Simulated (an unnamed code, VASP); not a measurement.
## Se (Selenium) in two plane-wave programs

Wanted: the spread between two codes on one cell, functional and k mesh.

Method: plane waves, with VASP 6.6.1 beside it; band structure at r2SCANh and band structure at r2SCAN-EpsX, in the unnamed code.

## 1. The structure

Symmetry: P3_121, No. 152, trigonal system. The conventional cell has a = 4.366 Å, b = 4.366 Å, c = 4.954 Å, α = 90.00°, β = 90.00°, γ = 120.00°. Se has 2 Se at 2.37 Å nearest.

As a file:

```xyz
3
Lattice="4.3662 0.0000 0.0000 -2.1831 3.7812 0.0000 0.0000 0.0000 4.9536" Properties=species:S:1:pos:R:3 pbc="T T T"
Se    0.9841    0.0000    1.6512
Se   -0.4921    0.8523    3.3024
Se    1.6910    2.9289    0.0000
```

## 2. VASP: band structure, r2SCANh

The same path points are solved in both programs, so levels can be compared one by one.

Lines of VASP's logs that name or quote its potential files are left out.

File INCAR:

```
SYSTEM = Se
PREC = Accurate
ENCUT = 400
EDIFF = 1E-06
NELM = 100
ISMEAR = 0
SIGMA = 0.02
LREAL = .FALSE.
ALGO = Normal
LHFCALC = .TRUE.
AEXX = 0.1
METAGGA = R2SCAN
LASPH = .TRUE.
NBANDS = 15
PRECFOCK = Fast
HFRCUT = -1
LORBIT = 11
LWAVE = .FALSE.
LCHARG = .FALSE.
KPAR = 4
```

File POSCAR:

```
Se
1.0
    4.3662000000      0.0000000000      0.0000000000
   -2.1831000000      3.7812401180      0.0000000000
    0.0000000000      0.0000000000      4.9536000000
Se
3
Direct
    0.2254000000      0.0000000000      0.3333333333
    0.0000000000      0.2254000000      0.6666666667
    0.7746000000      0.7746000000      0.0000000000
```

File KPOINTS:

```
Automatic mesh
0
Gamma
4 4 3
0 0 0
```

File KPOINTS_OPT:

```
Line mode
6
Line-mode
Reciprocal
  0.00000000   0.00000000   0.00000000 GAMMA
  0.50000000   0.00000000   0.00000000 M

  0.50000000   0.00000000   0.00000000 M
  0.33333333   0.33333333   0.00000000 K

  0.33333333   0.33333333   0.00000000 K
  0.00000000   0.00000000   0.00000000 GAMMA

  0.00000000   0.00000000   0.00000000 GAMMA
  0.00000000   0.00000000   0.50000000 A

  0.00000000   0.00000000   0.50000000 A
  0.50000000   0.00000000   0.50000000 L

  0.50000000   0.00000000   0.50000000 L
  0.33333333   0.33333333   0.50000000 H

  0.33333333   0.33333333   0.50000000 H
  0.00000000   0.00000000   0.50000000 A

  0.50000000   0.00000000   0.50000000 L
  0.50000000   0.00000000   0.00000000 M

  0.33333333   0.33333333   0.00000000 K
  0.33333333   0.33333333   0.50000000 H
```

Potentials, in the order of the species: Se (PBE family, release 64).

The run is started by

```
> mpirun -np 4 vasp_std
```

Numbers of over 12 decimals in the logs are rounded to 6 here.

The log of the run:

```text
[banner, memory and clock lines left out]
running    4 mpi-ranks, on    1 nodes
 distrk:  each k-point on    1 cores,    4 groups
 distr:  one band on    1 cores,    1 groups

 POSCAR found type information on POSCAR Se
 POSCAR found :  1 types and       3 ions
|                                                                             |
|               ----> ADVICE to this user running VASP <----                  |
|                                                                             |
|     You enforced a specific xc type in the INCAR file but a different       |
|     [... a line on the potential file left out ...]
|     I HOPE YOU KNOW WHAT YOU ARE DOING!                                     |
|                                                                             |

 LDA part: xc-table for (None), standard interpolation
 found WAVECAR, reading the header
 POSCAR, INCAR and KPOINTS ok, starting setup
 FFT: planning ... GRIDC
 FFT: planning ... GRID_SOFT
 FFT: planning ... GRID
 HFRCUT set to (new)   9.785969
 reading WAVECAR
 the WAVECAR file was read successfully
 initial charge from wavefunction
 entering main loop
       N       E                     dE             d eps       ncg     rms          rms(c)
DAV:   1    -0.415391552728E+02   -0.41539E+02   -0.54955E-01   270   0.636E+00    0.147E+00
DAV:   2    -0.415446421607E+02   -0.54869E-02   -0.20457E-02   375   0.923E-01    0.889E-01
DAV:   3    -0.415438911123E+02    0.75105E-03   -0.84039E-04   375   0.226E-01    0.512E-01
DAV:   4    -0.415436637894E+02    0.22732E-03   -0.29919E-04   382   0.135E-01    0.281E-01
DAV:   5    -0.415436058721E+02    0.57917E-04   -0.58596E-05   375   0.610E-02    0.159E-01
DAV:   6    -0.415435905111E+02    0.15361E-04   -0.16347E-05   375   0.339E-02    0.899E-02
DAV:   7    -0.415435874265E+02    0.30846E-05   -0.57800E-06   361   0.211E-02    0.507E-02
DAV:   8    -0.415435873639E+02    0.62621E-07   -0.20610E-06   294   0.130E-02
   1 F= -.41543587E+02 E0= -.41543587E+02  d E =-.260014E-27
 Start KPOINTS_OPT (optional k-point list driver)
k-point batch [1-9\54]
       N       E                     dE             ncg
DAV:   1     0.914957712070E+02   -0.25216E+04      270
DAV:   2    -0.701886242683E+03   -0.79338E+03      347
DAV:   3    -0.763525042220E+03   -0.61639E+02      319
DAV:   4    -0.764194466355E+03   -0.66942E+00      368
DAV:   5    -0.764198330256E+03   -0.38639E-02      382
DAV:   6    -0.764198369056E+03   -0.38799E-04      354
DAV:   7    -0.764198369638E+03   -0.58276E-06      299
[...]
k-point batch [46-54\54]
       N       E                     dE             ncg
DAV:   1     0.312782292284E+02   -0.44093E+04      270
DAV:   2    -0.719833798154E+03   -0.75111E+03      354
DAV:   3    -0.776741463353E+03   -0.56908E+02      305
DAV:   4    -0.777406751373E+03   -0.66529E+00      354
DAV:   5    -0.777410816944E+03   -0.40656E-02      368
DAV:   6    -0.777410851422E+03   -0.34478E-04      375
DAV:   7    -0.777410851839E+03   -0.41729E-06      296
```

OUTCAR, selected parts (step 2):

```text
ion  position               nearest neighbor table
   1  0.225  0.000  0.333-   3 2.37   2 2.37
   2  0.000  0.225  0.667-   3 2.37   1 2.37
   3  0.775  0.775  0.000-   2 2.37   1 2.37

  LATTYP: Found a hexagonal cell.
 ALAT       =     4.3662000000
 C/A-ratio  =     1.1345334616

 Subroutine GETGRP returns: Found  6 space group operations
 (whereof  2 operations were pure point group operations)

The static configuration has the point symmetry C_2 .
 The point group associated with its full space group is D_3 .

 Found      9 irreducible k-points:

   k-points           NKPTS =      9   k-points in BZ     NKDIM =     48   number of bands    NBANDS=     15

   dimension x,y,z NGX =    28 NGY =   28 NGZ =   32
   dimension x,y,z NGXF=    56 NGYF=   56 NGZF=   64

   ENCUT  =  400.0 eV  29.40 Ry    5.42 a.u.   7.12  7.12  8.08*2*pi/ulx,y,z

   NELECT =      18.0000    total number of electrons

 k-points in reciprocal lattice and weights: Automatic mesh
   0.00000000  0.00000000  0.00000000       0.021
   0.25000000  0.00000000  0.00000000       0.125
   0.50000000  0.00000000  0.00000000       0.062
   0.25000000  0.25000000  0.00000000       0.125
   0.00000000  0.00000000  0.33333333       0.042
   0.25000000  0.00000000  0.33333333       0.125
   0.00000000  0.25000000  0.33333333       0.125
   0.50000000  0.00000000  0.33333333       0.125
   0.25000000  0.25000000  0.33333333       0.250

  exchange ACFDT corr.  =         0.00000000  see jH, gK, PRB 81, 115126

 average (electrostatic) potential at core
       1 -58.6215       2 -58.6215       3 -58.6215

 E-fermi :   1.9142

 k-point     1 :       0.0000    0.0000    0.0000
  band No.  band energies     occupation
    ...
      5      -1.9574      2.00000
      6      -1.8872      2.00000
      7      -0.1681      2.00000
      8      -0.1681      2.00000
      9       1.5656      2.00000
     10       4.8114      0.00000
     11       4.8114      0.00000
     12       5.0869      0.00000
     13       9.4231      0.00000
     14       9.5906      0.00000
    ...

 k-point     2 :       0.2500    0.0000    0.0000
  band No.  band energies     occupation
    ...
      5      -2.5371      2.00000
      6      -1.7360      2.00000
      7      -0.1332      2.00000
      8       0.3092      2.00000
      9       1.1797      2.00000
     10       4.7919      0.00000
     11       4.9300      0.00000
     12       5.7369      0.00000
     13       9.0356      0.00000
     14       9.4201      0.00000
    ...

 k-point     3 :       0.5000    0.0000    0.0000
  band No.  band energies     occupation
    ...
      5      -2.9138      2.00000
      6      -1.5967      2.00000
      7      -0.9902      2.00000
      8       0.1829      2.00000
      9       0.9747      2.00000
     10       4.8355      0.00000
     11       5.2515      0.00000
     12       7.1209      0.00000
     13       8.3198      0.00000
     14      10.8832      0.00000
    ...

  energy-cutoff  :      400.00
  volume of cell :       81.78
      direct lattice vectors                 reciprocal lattice vectors
     4.366200000  0.000000000  0.000000000     0.229032110  0.132231751  0.000000000
    -2.183100000  3.781240118  0.000000000     0.000000000  0.264463501  0.000000000
     0.000000000  0.000000000  4.953600000     0.000000000  0.000000000  0.201873385

 POSITION                                       TOTAL-FORCE (eV/Angst)
 -----------------------------------------------------------------------------------
      0.98414      0.00000      1.65120        -0.164602      0.000000     -0.000000
     -0.49207      0.85229      3.30240         0.082301     -0.142549     -0.000000
      1.69103      2.92895      0.00000         0.082301      0.142549      0.000000
 -----------------------------------------------------------------------------------
    total drift:                               -0.000002     -0.000005      0.000000

  FREE ENERGIE OF THE ION-ELECTRON SYSTEM (eV)
  ---------------------------------------------------
  free  energy   TOTEN  =       -41.5435873639 eV

  energy  without entropy=      -41.5435873639  energy(sigma->0) =      -41.54358736

 total charge
# of ion       s       p       d       tot
------------------------------------------
    1        1.517   2.220   0.059   3.795
    2        1.517   2.220   0.059   3.795
    3        1.517   2.220   0.059   3.795
--------------------------------------------------
tot          4.550   6.660   0.177  11.386

[... 3 further parts left out ...]
```

The k-mesh is coarse for unscreened exact exchange, which converges slowly with it. Spin-orbit coupling is off here; it would split degenerate levels. The PAW data sets were made with PBE, which is usual practice but a small mismatch for other functionals.

## 3. The unnamed code: band structure, r2SCANh

The unnamed code runs on its default PAW (the set named soft_2) files.

The same cell, functional, mesh and smearing now go to the unnamed code, which takes its cutoff from its data sets.

File input.yaml:

```yaml
crystal:
  lattice:
    - [4.3662, 0.0, 0.0]
    - [-2.1831, 3.781240118, 0.0]
    - [0.0, 0.0, 4.9536]
  atoms:
    - { symbol: Se, position: [0.2254, 0.0, 0.3333333333] }
    - { symbol: Se, position: [0.0, 0.2254, 0.6666666667] }
    - { symbol: Se, position: [0.7746, 0.7746, 0.0] }
hamiltonian:
  xc: r2scanh
  pseudopotentials: { kind: paw }
kpoints:
  mp_grid: { grid: [4, 4, 3] }
  band_path:
    path:
      - [0.0, 0.0, 0.0]
      - [0.4, 0.0, 0.0]
      - [0.4, 0.2, 0.0]
      - [0.2, 0.2, 0.0]
      - [0.0, 0.0, 0.1]
      - [0.0, 0.0, 0.5]
      - [0.4, 0.0, 0.5]
      - [0.5, 0.0, 0.5]
      - [0.4, 0.2, 0.5]
      - [0.33333, 0.33333, 0.5]
      - [0.2, 0.2, 0.5]
      - [0.5, 0.0, 0.4]
      - [0.33333, 0.33333, 0.0]
      - [0.33333, 0.33333, 0.5]
    npoints: 1
scf:
  occupations: { method: gaussian, width: 0.02 }
  n_extra_bands: 7
output:
  forces: true
  stress: true
  eigenvalues: true
```

The run is started by

```
> dft run input.yaml --threads 4 --pin off --max-ram 9216MiB --backend cpu --events-out ev --progress --plain --runs-dir out
```

The log of the run:

```text
Warning: output.stress: scf.convergence.dr2_threshold = 1e-7 eV (the SCF's general default) is looser than the 3e-10 eV advised for a printed stress (1e-10 eV for each atom of the cell: 3). What an SCF threshold leaves in a stress goes as its square root, and in the free energy as the threshold itself, and one threshold admits the most on a small cell: [figures from the program's tests cut] Set scf.convergence.dr2_threshold to 3e-10 eV or tighter. The threshold is an SCF's pass mark: one that does not reach it within its budget of iterations ends unconverged, or closes short of it on a stop that the run arms, and scf.convergence.dr2_threshold's page says what that costs each kind of run
Warning: output.stress: scf.exx.energy_threshold = 1e-6 eV is looser than the 3e-8 eV advised for a stress under a hybrid functional (1e-8 eV for each atom of the cell: 3). Every SCF of the exchange loop can meet its threshold on dr2 while the loop round them stops early: no threshold on dr2 bounds what that leaves in the stress. Set scf.exx.energy_threshold to 3e-8 eV or tighter. The threshold is the loop's pass mark: a loop that does not reach it within its budget of cycles ends unconverged, and scf.exx.energy_threshold's page has the law
scf.n_extra_bands = 7 over 24 filled bands (N_el = 48.0): the run solves 31 bands
Engine: dft, x86_64-unknown-linux-gnu
Pseudopotentials: kind: paw
Pseudopotential: Se, paw, valence charge 16, recommended cutoff 500 eV (meta_gga), Se.paw
Functional definition: r2SCANh
  parameter a = 0.1
  parameter k0 = 0.174
  parameter k1 = 0.065
  parameter a1 = 4.9479
  exchange = (1 - a)*r2scan_x(k0 = k0, k1 = k1, a1 = a1) + a*exact_x
  correlation = r2scan_c
Crystal: 3 atoms, lattice volume = 81.782 Å³
Basis set: ecut = 500 eV, 2017 PW (Γ), exchange–correlation on 128×128×160 points (64 copies of the dense FFT grid, shifted against one another)
Bands: 31, of which v1, the nominal top of the filled ones, is band 24 counted from 1 (23 counted from 0)
Symmetry: 6 space group operations
Space group: P3121 (ITA 152), of the structure as read, at distance tolerance 4.3e-5 Å
k-points: 9 of 48 (time reversal used)
Non-local potential: Se, projectors of the file, l = 0: 2, l = 1: 2, l = 2: 3, l = 3: 1
PAW form: soft (Blöchl's): semilocal exchange-correlation on the pseudo side does not see the compensation charge
PAW frozen core: Se, regenerated for the run's functional, and the local potential with it (the file was generated under x = pbe(κ = 0.804, μ = 0.219515), c = pbe(β = 0.066725))
PAW one-centre angular grid: Se, 590 points (default); XC on 160 Gauss nodes
Initial density: superposition of atomic densities (neutral atoms: chi_scale 0, normalization atom), corrected by the library's trained network
Initial wavefunctions: pseudopotential atomic-orbital guess
Functional: x = r2scan, c = r2scan; τ floored in thin density (d = 2e-4 eV/Å³), warm-up for x = 0.9 r2scan + 0.1 exact, c = r2scan; τ floored in thin density (d = 2e-4 eV/Å³)
SCF iter   1: F=—  HF=-16434.353859 eV  |F-HF|=—  |Δ(HF+E_count)|=         —  Δρ=3.05e-3  dr2=4.80e-3  dr2_τ=9.14e-3  ethr=1.77e-3  ⟨swp⟩=7.7  Hψ=1123  notcnv=0
preconditioner: auto → none  [insulator: Δε(μ)=1.869 eV  Ē_g=12.385 eV  σ=0.020 eV  W_gap=1.00  n_scr=20 (ndim 8)  ℏωp=17.4 eV  f_vac=0.096  D(μ)=0.00/eV (n_scr^D=0)]
SCF iter   2: F=—  HF=-16434.363713 eV  |F-HF|=—  |Δ(HF+E_count)|=   9.85e-3  Δρ=1.58e-3  dr2=1.08e-3  dr2_τ=3.21e-5  ethr=1.00e-5  ⟨swp⟩=4.4  Hψ=851  notcnv=0  defer=2
iter 3 solved again at ethr=1.79e-7 eV; its pass at ethr=2.25e-6 eV (dr2=8.58e-5 eV) is discarded
SCF iter   3: F=-16434.364394 eV  HF=-16434.364329 eV  |F-HF|=6.53e-5  |Δ(HF+E_count)|=   6.16e-4  Δρ=4.48e-4  dr2=8.65e-5  dr2_τ=3.11e-6  ethr=1.79e-7  ⟨swp⟩=2.7  Hψ=1082  notcnv=0
SCF 1 stopped early in 3 iterations: F = -16434.364394 eV  dr2 = 8.65e-5
  greatest PAW one-centre occupation: 1.000 electrons in one spin orbital (limit 2), on the Se atom at site 1 (counted from 0), in its partial waves of l = 2
Initial density: handed on by an earlier stage of this run
Initial wavefunctions: those handed on with the density
Functional: x = 0.9 r2scan + 0.1 exact, c = r2scan; τ floored in thin density (d = 2e-4 eV/Å³)
Frozen-core exchange: fock
SCF iter   1: F=—  HF=-16433.418291 eV  |F-HF|=—  |Δ(HF+E_count)|=         —  Δρ=1.85e-3  dr2=1.43e-3  dr2_τ=8.85e-5  ethr=1.80e-6  ⟨swp⟩=6.0  Hψ=1176  notcnv=0
preconditioner: auto → none  [insulator: Δε(μ)=2.407 eV  Ē_g=13.155 eV  σ=0.020 eV  W_gap=1.00  n_scr=20 (ndim 8)  ℏωp=17.4 eV  f_vac=0.100  D(μ)=0.00/eV (n_scr^D=0)]
SCF iter   2: F=—  HF=-16433.417422 eV  |F-HF|=—  |Δ(HF+E_count)|=   8.69e-4  Δρ=7.12e-4  dr2=3.09e-4  dr2_τ=2.32e-6  ethr=1.80e-6  ⟨swp⟩=3.0  Hψ=774  notcnv=0
SCF iter   3: F=—  HF=-16433.417448 eV  |F-HF|=—  |Δ(HF+E_count)|=   2.65e-5  Δρ=6.64e-5  dr2=9.11e-5  dr2_τ=1.42e-7  ethr=3.73e-7  ⟨swp⟩=3.0  Hψ=545  notcnv=0
SCF iter   4: F=—  HF=-16433.418618 eV  |F-HF|=—  |Δ(HF+E_count)|=   1.17e-3  Δρ=1.60e-4  dr2=1.29e-5  dr2_τ=2.63e-7  ethr=6.55e-9  ⟨swp⟩=4.0  Hψ=992  notcnv=0
SCF iter   5: F=—  HF=-16433.418616 eV  |F-HF|=—  |Δ(HF+E_count)|=   1.51e-6  Δρ=2.70e-5  dr2=1.42e-6  dr2_τ=9.79e-9  ethr=6.55e-9  ⟨swp⟩=3.0  Hψ=713  notcnv=0
SCF iter   6: F=-16433.418625 eV  HF=-16433.418625 eV  |F-HF|=5.25e-8  |Δ(HF+E_count)|=   9.19e-6  Δρ=1.78e-5  dr2=2.05e-7  dr2_τ=2.82e-9  ethr=8.11e-10  ⟨swp⟩=3.3  Hψ=607  notcnv=0
SCF 2 stopped early in 6 iterations: F = -16433.418625 eV  dr2 = 2.05e-7
  Residual-converged pass: ⟨swp⟩=3.0  Hψ=651  notcnv=0  max |occ|·‖R‖ = 6.6e-6 eV (tolerance 6.7e-6 eV)  dr2=2.02e-7  dr2_τ=2.85e-9  dr2_onsite=1.47e-8  max |Δocc| = 0.0e0
hybrid outer 1: dexx = +1.116e-3 eV, tail = 5.61e-6 eV
Frozen-core exchange: fock
SCF iter   1: F=—  HF=-16433.418648 eV  |F-HF|=—  |Δ(HF+E_count)|=         —  Δρ=7.26e-6  dr2=1.92e-8  dr2_τ=8.15e-10  ethr=5.85e-8  ⟨swp⟩=4.7  Hψ=593  notcnv=0
preconditioner: auto → none  [insulator: Δε(μ)=2.417 eV  Ē_g=13.158 eV  σ=0.020 eV  W_gap=1.00  n_scr=20 (ndim 8)  ℏωp=17.4 eV  f_vac=0.100  D(μ)=0.00/eV (n_scr^D=0)]
SCF iter   2: F=—  HF=-16433.418648 eV  |F-HF|=—  |Δ(HF+E_count)|=   7.77e-8  Δρ=3.54e-6  dr2=7.15e-9  dr2_τ=4.10e-10  ethr=3.75e-11  ⟨swp⟩=4.1  Hψ=1007  notcnv=0
SCF iter   3: F=—  HF=-16433.418648 eV  |F-HF|=—  |Δ(HF+E_count)|=   2.08e-9  Δρ=7.43e-7  dr2=1.84e-9  dr2_τ=3.51e-11  ethr=1.24e-11  ⟨swp⟩=3.0  Hψ=713  notcnv=0
SCF iter   4: F=-16433.418648 eV  HF=-16433.418648 eV  |F-HF|=5.82e-11  |Δ(HF+E_count)|=   1.16e-8  Δρ=4.48e-7  dr2=1.08e-10  dr2_τ=1.81e-12  ethr=1.00e-12  ⟨swp⟩=4.0  Hψ=684  notcnv=0
SCF 3 converged in 4 iterations: F = -16433.418648 eV  dr2 = 1.08e-10
  Residual-converged pass: ⟨swp⟩=3.0  Hψ=555  notcnv=0  max |occ|·‖R‖ = 5.2e-7 eV (tolerance 5.4e-7 eV)  dr2=1.09e-10  dr2_τ=1.84e-12  dr2_onsite=7.71e-11  max |Δocc| = 0.0e0
hybrid outer 2: dexx = +1.460e-8 eV, tail = 7.52e-10 eV, Δε = 3.63e-4 eV (about 1.03e-5 eV left of the loop's levels), ΔF = 2.11e-3 eV/Å (tail 2.12e-4)
NSCF: frozen V_eff on 14 k-points
hybrid SCF converged: 2 outer / 10 inner (+3 warm-up), last move |dexx| = 1.46e-8 eV, tail = 7.52e-10 eV
Stability not checked: this state was not tested for a lower state beside it, because the functional holds exact exchange (a hybrid, or Hartree-Fock), whose exchange loop this test does not read (fock_operator; see scf.lower_state_search)
Free energy (F): -16433.418648 eV
Frozen-core exchange: fock
Harris-Foulkes:  -16433.418648 eV  (|F-HF|=5.82e-11)
Internal energy: -16433.418648 eV  (E = F + TS)
E sigma→0 (E₀):  -16433.418648 eV
Fermi energy:    7.202110 eV
--- Per-component energies (eV) ---
  E_band       = -1331.721739
  E_kinetic    = 350.989826
  E_local      = -7737.268380  (includes V_loc(G=0)·N_el)
  E_nonlocal   = -1782.158320
  E_hartree    = 3790.249641
  E_xc         = -266.115127
  E_vxc        = -284.393806  (∫ρ·V_xc dr)
  E_exx        = -89.612826  (= α·E_x^exact, valence–valence)
  E_paw        = -5712.052695  (= ΣΔE_a)
  E_vpaw       = 706.441369  (= ΣTr[D̂ρ^β])
  E_aug_tail   = -0.000628  (compensation charges beyond the density's cutoff)
  E_vtau       = 13.394861  (kinetic-family band-sum trace: ∫τ·v_τ [+ j·A + Jᵃ·Aᵃ] dr)
  E_ewald      = -4981.574654
  E_core_change = -5.875485  (= ΣΔE_core)
  E_smearing   = -0.000000  (= −TS)
  E_closure    = -0.000000  (closes the sum)
  Σ components = -16433.418648   (vs F -16433.418648, Δ=0.00e0)
--- Forces (eV/Å), atoms counted from 1 ---
  atom   1  Se    -0.14676712    -0.00000000    -0.00000000
  atom   2  Se     0.07338356    -0.12710406    -0.00000000
  atom   3  Se     0.07338356     0.12710406     0.00000000
  max |Σ_I F_I| component: 9.71e-17 eV/Å
--- Stress (GPa, compression-positive) ---
        0.769770       0.000000      -0.000000
        0.000000       0.769770       0.000000
       -0.000000       0.000000       0.723043
  P = ⅓ Tr σ = 0.7542 GPa (7.542 kbar)
--- Band table (eV; the first three rows and the last of 9) ---
  k-point 0: bands = [... 20 lower, 2.3358, 4.0565, 4.0565, 5.7982, 9.0504, 9.0504, 9.3169, 13.6572, ... 3 higher]
  k-point 1: bands = [... 20 lower, 2.6798, 4.3095, 4.7914, 5.1072, 8.4104, 8.4753, 8.6156, 13.8966, ... 3 higher]
  k-point 2: bands = [... 20 lower, 2.4880, 4.0924, 4.5349, 5.4073, 9.0295, 9.1684, 9.9737, 13.2650, ... 3 higher]
  k-point 8: bands = [... 20 lower, 1.9900, 4.2293, 5.1627, 5.9935, 8.7868, 9.7742, 10.3585, 13.6847, ... 3 higher]
```

Elapsed: 38 s, on 4 threads of Intel Xeon Platinum 8488C (Sapphire Rapids), shared host; peak memory 1.2 GiB.

The column dr2 measures how far the density is from self-consistency, as an energy; F and HF (Harris–Foulkes) agree once it is small.

(Part 1 of 2 ends here.)

[Lines on the potential files, build, host, timing and source positions are cut from VASP's logs without a mark.]

[Logs are printed without paths, hosts, clocks, repeated set-up lines and the standing remarks that a program may print on its own settings, such as how far it seeks lower states.]

[Hosts, paths, dates, database ids (printed as entryN), source tags and the programs' standing remarks are cut or masked in the printed files.]
